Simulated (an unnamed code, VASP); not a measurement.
# Cross-check of NaI between VASP and the unnamed code

One calculation is typed for both programs; each brings its own data sets. How far apart do they land? The cell is taken from a series of runs on this material, whose earlier steps may have relaxed, scaled, displaced or heated it; both programs get it as it stands.

Calculated with the unnamed code; plane waves, with VASP 6.6.1 beside it; PBE, spin-orbit coupling.

## 1. Set-up

Symmetry: Fm-3m, No. 225, cubic system. The conventional cell has a = 6.528 Å, b = 6.528 Å, c = 6.528 Å, α = 90.00°, β = 90.00°, γ = 90.00°. Na has 6 I at 3.26 Å nearest. Nearest to I lie 6 Na at 3.26 Å. Farther neighbours and most contacts between anions are not listed.

## 2. The unnamed code: relaxation of cell and atoms, PBE, spin-orbit coupling

The unnamed code runs on its fully relativistic PAW (standard-fr) files.

The relaxed volume is the usual yardstick between codes: in a stiff, nearly cubic crystal its relative difference is about their pressure difference at one cell divided by the bulk modulus.

The input, input.yaml:

```yaml
crystal:
  lattice:
    - [0.0, 3.2640969481, 3.2640969481]
    - [3.2640969481, 0.0, 3.2640969481]
    - [3.2640969481, 3.2640969481, 0.0]
  atoms:
    - { symbol: Na, position: [0.0, 0.0, 0.0] }
    - { symbol: I, position: [0.5, 0.5, 0.5] }
kpoints:
  mp_grid: { grid: [6, 6, 6] }
hamiltonian:
  xc: pbe
  pseudopotentials: { kind: paw_fr }
scf:
  occupations: { method: fixed }
output:
  forces: true
  stress: true
  eigenvalues: true
  write_density: true
  write_potential: true
  elf: true
  volumetric_format: npy
magnetization:
  noncollinear: true
  spin_orbit: true
relax:
  adjacent_minimum: "off"
  f_tol: 0.001
  max_steps: 60
  cell: { stress_tol: 0.01 }
```

Launch:

```console
> dft run input.yaml --threads 4 --pin off --max-ram 15360MiB --backend cpu --events-out ev --progress --plain --runs-dir out
```

Numbers of over 12 decimals in the logs are rounded to 6 here.

The log of the run:

```text
Engine: dft, aarch64-unknown-linux-gnu
Pseudopotentials: kind: paw_fr
Pseudopotential: Na, paw_fr, valence charge 9, recommended cutoff 420 eV (normal), Na.paw#standard-fr
Pseudopotential: I, paw_fr, valence charge 17, recommended cutoff 420 eV (normal), I.paw#standard-fr
Functional definition: PBE
  parameter kappa = 0.804
  parameter beta = 0.066725
  exchange = pbe_x(kappa = kappa, mu = beta*pi^2/3)
  correlation = pbe_c(beta = beta)
non-collinear run that drives no moment, with spin-orbit: no starting moment large enough to seed its density (crystal.atoms[].spin), no starting occupations that ask for one, no magnetisation constraint and no magnetic field, so the semilocal B_xc is pinned to zero
Crystal: 2 atoms, lattice volume = 69.554 Å³
Basis set: ecut = 420 eV, 1363 PW (Γ), exchange–correlation on 64×64×64 points (8 copies of the dense FFT grid, shifted against one another)
Bands: 34, of which v1, the nominal top of the filled ones, is band 26 counted from 1 (25 counted from 0)
Symmetry: 48 space group operations + 48 with time reversal
Magnetic group: BNS 225.117 (UNI 1619), of the structure as read, at distance tolerance 4.1e-5 Å
k-points: 16 of 216
Projection manifold: j_resolved (fully-relativistic pseudo-atomic orbitals)
Non-local potential: Na, projectors of the file, l = 0: 3, l = 1: 4, l = 2: 2
Non-local potential: I, projectors of the file, l = 0: 2, l = 1: 4, l = 2: 4, l = 3: 4
PAW form: soft (Blöchl's): semilocal exchange-correlation on the pseudo side does not see the compensation charge
PAW one-centre angular grid: Na, 110 points (default); XC on 185 of its mesh's 2595 points in the sphere
PAW one-centre angular grid: I, 590 points (default); XC on 96 Gauss nodes
Initial density: superposition of atomic densities (chi_scale 0.1, normalization cell, long waves kept (reshape's long-wave potential 0.00 eV rms))
Initial wavefunctions: pseudopotential atomic-orbital guess
Functional: x = pbe(κ = 0.804, μ = 0.219515), c = pbe(β = 0.066725)
SCF iter   1: F=—  HF=-9006.040235 eV  |F-HF|=—  |Δ(HF+E_count)|=         —  Δρ=5.54e-2  dr2=2.13e0  dr2_m=0.00e0 (ungated)  ethr=3.10e-3  |M|=0.00e0 ∫|m|=0.00e0 μB  |m|>n=0.0e0 m-floor=0.0e0 τ_xc=0.0e0  β_m=0.30  ⟨swp⟩=9.1  Hψ=1184  notcnv=0  defer=70
preconditioner: auto → none  [insulator: Δε(μ)=2.150 eV  Ē_g=10.317 eV  n_scr=14 (ndim 8)  ℏωp=12.6 eV  f_vac=0.011  ε∞_Penn≈2.5]
SCF iter   2: F=—  HF=-9005.169142 eV  |F-HF|=—  |Δ(HF+E_count)|=   8.71e-1  Δρ=2.72e-2  dr2=4.90e-1  dr2_m=0.00e0 (ungated)  ethr=3.10e-3  |M|=0.00e0 ∫|m|=0.00e0 μB  |m|>n=0.0e0 m-floor=0.0e0 τ_xc=0.0e0  β_m=0.42  ⟨swp⟩=3.8  Hψ=560  notcnv=0  defer=64
SCF iter   3: F=—  HF=-9004.942854 eV  |F-HF|=—  |Δ(HF+E_count)|=   2.26e-1  Δρ=5.44e-3  dr2=2.01e-2  dr2_m=0.00e0 (ungated)  ethr=1.89e-3  |M|=0.00e0 ∫|m|=0.00e0 μB  |m|>n=0.0e0 m-floor=0.0e0 τ_xc=0.0e0  β_m=0.61  ⟨swp⟩=3.5  Hψ=497  notcnv=0  defer=62
SCF iter   4: F=—  HF=-9004.940473 eV  |F-HF|=—  |Δ(HF+E_count)|=   2.38e-3  Δρ=1.25e-3  dr2=1.26e-3  dr2_m=0.00e0 (ungated)  ethr=7.72e-5  |M|=0.00e0 ∫|m|=0.00e0 μB  |m|>n=0.0e0 m-floor=0.0e0 τ_xc=0.0e0  β_m=0.59  ⟨swp⟩=4.1  Hψ=567  notcnv=0  defer=68
SCF iter   5: F=—  HF=-9004.940589 eV  |F-HF|=—  |Δ(HF+E_count)|=   1.17e-4  Δρ=2.82e-4  dr2=4.76e-5  dr2_m=0.00e0 (ungated)  ethr=4.86e-6  |M|=0.00e0 ∫|m|=0.00e0 μB  |m|>n=0.0e0 m-floor=0.0e0 τ_xc=0.0e0  β_m=0.79  ⟨swp⟩=3.0  Hψ=419  notcnv=0  defer=66
SCF iter   6: F=—  HF=-9004.940631 eV  |F-HF|=—  |Δ(HF+E_count)|=   4.13e-5  Δρ=2.38e-5  dr2=5.36e-7  dr2_m=0.00e0 (ungated)  ethr=1.83e-7  |M|=0.00e0 ∫|m|=0.00e0 μB  |m|>n=0.0e0 m-floor=0.0e0 τ_xc=0.0e0  β_m=0.82  ⟨swp⟩=2.1  Hψ=370  notcnv=0  defer=64
SCF iter   7: F=-9004.940630 eV  HF=-9004.940630 eV  |F-HF|=9.68e-9  |Δ(HF+E_count)|=   2.22e-7  Δρ=3.54e-6  dr2=5.53e-9  dr2_m=0.00e0 (ungated)  ethr=3.85e-10  |M|=0.00e0 ∫|m|=0.00e0 μB  |m|>n=0.0e0 m-floor=0.0e0 τ_xc=0.0e0  ⟨swp⟩=21.7  Hψ=2650  notcnv=0
SCF 1 converged in 7 iterations: F = -9004.940630 eV  dr2 = 5.53e-9
  Residual-converged pass: ⟨swp⟩=3.0  Hψ=592  notcnv=0  max |occ|·‖R‖ = 7.0e-9 eV (tolerance 1.0e-8 eV)  dr2=5.53e-9  dr2_m=0.00e0 (ungated)  dr2_onsite=5.36e-9  max |Δocc| = 0.0e0
  greatest PAW one-centre occupation: 0.999 electrons in one spin orbital (limit 2), on the Na atom at site 0 (counted from 0), in its partial waves of l = 0
relax step   1: F+E_penalty+E_count = -9004.94063044 eV  Δ(F+E_penalty+E_count) = +0.000e0 eV  max|allowed force component| = 1.555e-28 eV/Å  Δτ_max = 0.0000 Å  P = +0.030 GPa  Ω = 69.554 Å³  (7 SCF iters, dr2 threshold 1.00e-7 eV, accepted)
[...]
relax step   2: F+E_penalty+E_count = -9004.94063549 eV  Δ(F+E_penalty+E_count) = -5.051e-6 eV  max|allowed force component| = 1.374e-29 eV/Å  Δτ_max = 0.0000 Å  P = +0.016 GPa  Ω = 69.616 Å³  energy of the carried Pulay correction = -3.967e-6 eV  (4 SCF iters, dr2 threshold 2.23e-9 eV, accepted)
[...]
relax step   3: F+E_penalty+E_count = -9004.94063457 eV  Δ(F+E_penalty+E_count) = +9.132e-7 eV  max|allowed force component| = 1.302e-29 eV/Å  Δτ_max = 0.0000 Å  P = +0.000 GPa  Ω = 69.691 Å³  energy of the carried Pulay correction = -8.672e-6 eV  (4 SCF iters, dr2 threshold 6.56e-10 eV, accepted)
[...]
relax step   4: F+E_penalty+E_count = -9004.94063496 eV  Δ(F+E_penalty+E_count) = -3.900e-7 eV  max|allowed force component| = 7.823e-30 eV/Å  Δτ_max = 0.0000 Å  P = +0.000 GPa  Ω = 69.691 Å³  stress off target by 3.26e-4 GPa  SCF on the basis re-selected at this cell (its energy is not comparable with the rows above)  (6 SCF iters)
basis re-selected at this cell: Δ(F+E_penalty+E_count) = -3.900e-7 eV, ΔP = +0.000 GPa vs the last step (what re-selecting the basis moved, of the pressure what is left beyond the Pulay correction that the steps carried, after the strain that the cell walked since its last selection, with what the two solves' SCF thresholds leave and, on support functions, any second-order correction that the steps lacked; it is no m [...]
SCF converged after 6 iterations
Magnetization: |M| = 0.0000 μB,  M = (+0.0000, +0.0000, +0.0000) μB
Absolute magnetization: 0.0000 μB (∫|m|)
  site 0: m = (+0.0000, +0.0000, +0.0000) μB, |m| = 0.0000 μB  (R = 1.35 Å)
  site 1: m = (+0.0000, +0.0000, +0.0000) μB, |m| = 0.0000 μB  (R = 1.35 Å)
Free energy (F): -9004.940635 eV
Harris-Foulkes:  -9004.940635 eV  (|F-HF|=1.82e-12)
Internal energy: -9004.940635 eV  (E = F + TS)
E sigma→0 (E₀):  -9004.940635 eV
Fermi energy:    3.120566 eV
--- Per-component energies (eV) ---
  E_band       = -620.040112
  E_kinetic    = 309.828459
  E_local      = -3386.144934  (includes V_loc(G=0)·N_el)
  E_nonlocal   = 25.737867
  E_hartree    = 1534.058259
  E_xc         = -167.307334
  E_vxc        = -178.965687  (∫ρ·V_xc dr)
  E_paw        = -5083.892419  (= ΣΔE_a)
  E_vpaw       = -458.612310  (= ΣTr[D̂ρ^β])
  E_aug_tail   = -0.000045  (compensation charges beyond the density's cutoff)
  E_ewald      = -2237.220488
  E_smearing   = -0.000000  (= −TS)
  E_closure    = 0.000000  (closes the sum)
  Σ components = -9004.940635   (vs F -9004.940635, Δ=0.00e0)
--- Forces (eV/Å), atoms counted from 1 ---
  atom   1  Na     0.00000000    -0.00000000     0.00000000
  atom   2  I      0.00000000     0.00000000     0.00000000
  max |Σ_I F_I| component: 2.22e-29 eV/Å
--- Stress (GPa, compression-positive) ---
        0.000326      -0.000000      -0.000000
       -0.000000       0.000326      -0.000000
       -0.000000      -0.000000       0.000326
  P = ⅓ Tr σ = 0.0003 GPa (0.003 kbar)
--- Band table (eV; the first three rows and the last of 16) ---
  k-point 0: bands = [... 22 lower, 3.1206, 3.1206, 3.1206, 3.1206, 6.3582, 6.3582, 10.7329, 10.7329, ... 4 higher]
  k-point 1: bands = [... 22 lower, 2.6692, 2.6692, 3.0450, 3.0450, 7.1566, 7.1566, 10.2370, 10.2370, ... 4 higher]
  k-point 2: bands = [... 22 lower, 2.3337, 2.3337, 2.9043, 2.9043, 7.8569, 7.8569, 10.4715, 10.4715, ... 4 higher]
  k-point 15: bands = [... 22 lower, 1.7465, 1.7465, 2.1278, 2.1278, 8.0943, 8.0943, 9.3013, 9.3013, ... 4 higher]
--- Relaxed structure (3 steps of the walk, 3 accepted, 1 SCFs on fresh bases) ---
  F+E_penalty+E_count = -9004.94063496 eV   max|allowed force component| = 7.823e-30 eV/Å   (the final SCF, on the basis selected at the relaxed cell)
  cell:  # Å, volume = 69.6908 Å³
    - [0, 3.266243, 3.266243]
    - [3.266243, 0, 3.266243]
    - [3.266243, 3.266243, 0]
  atoms:
    - { symbol: Na, position: [0, 0, 0] }
    - { symbol: I, position: [0.5, 0.5, 0.5] }
```

Wall time 8.5 s (4 threads of Arm Neoverse V1, shared host); peak memory 0.56 GiB.

In the SCF lines HF is the Harris–Foulkes energy and dr2 the Hartree energy of the density residual, in eV; the loop may stop once dr2 is under the threshold and the program's other checks hold. Hψ counts applications of the Hamiltonian.

[end of part 1 of 2]

[Lines on the potential files, build, host, timing and source positions are cut from VASP's logs without a mark.]

[Logs are printed without paths, hosts, clocks, repeated set-up lines and the standing remarks that a program may print on its own settings, such as how far it seeks lower states.]

[Hosts, paths, dates, database ids (printed as entryN), source tags and the programs' standing remarks are cut or masked in the printed files.]

[VASP runs that did not converge can be left out without a line of their own.]
